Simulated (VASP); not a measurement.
Wanted: the native input for a VASP 6.6.1 run.

| Quantity | Value |
| --- | --- |
| Task | md scan |
| Functional | PBE |
| Potentials or basis | VASP PAW PBE potentials, release 64 (Cl, Li) |
| Cutoff | 390 eV |
| k mesh | 8 × 8 × 8 |
| Occupations | gaussian, width 0.03 eV |
| Spin | no spin polarisation |
| Mode name | optical mode at Gamma along x |
| Step ang | 0.01 |
| Start ang | -0.04 |
| Mode mass amu | 5.8038 |
| Ladder | scan |
| Ladder role | tight |
| Further INCAR settings | ALGO = Normal; EDIFF = 1e-08; ISYM = 0; IBRION = 0; POTIM = 1; NSW = 9 |

The structure of LiCl lies in POSCAR:

```
LiCl
1.0
    0.0000000000      2.5647700000      2.5647700000
    2.5647700000      0.0000000000      2.5647700000
    2.5647700000      2.5647700000      0.0000000000
Cl Li
1 1
Direct
    0.5012766670      0.4987233330      0.4987233330
   -0.0065213032      0.0065213032      0.0065213032

    0.0016371786   0.0000000000   0.0000000000
   -0.0083628214   0.0000000000   0.0000000000
```

The input as run:

INCAR

```
SYSTEM = LiCl
ALGO = Normal
EDIFF = 1E-8
ENCUT = 390
GGA = PE
IBRION = 0
ISMEAR = 0
ISYM = 0
KPAR = 2
LASPH = .True.
LCHARG = .False.
LREAL = .False.
LWAVE = .False.
NELMIN = 4
NSW = 9
POTIM = 1
PREC = Accurate
SIGMA = 0.03
SMASS = -2
```

KPOINTS

```
Automatic mesh
0
Gamma
  8 8 8
  0 0 0
```

Potentials or basis: VASP PAW PBE potentials, release 64 (Cl, Li).

The run is started by

```console
$ cat potpaw_PBE.64/Cl/POTCAR potpaw_PBE.64/Li/POTCAR > POTCAR
$ mpirun -np 2 vasp_std > vasp.out
```

Wall time 34 s on 2 MPI ranks on AMD EPYC 9R45 96-Core Processor (Zen 5), on a shared host, peak memory 0.19 GiB a rank.
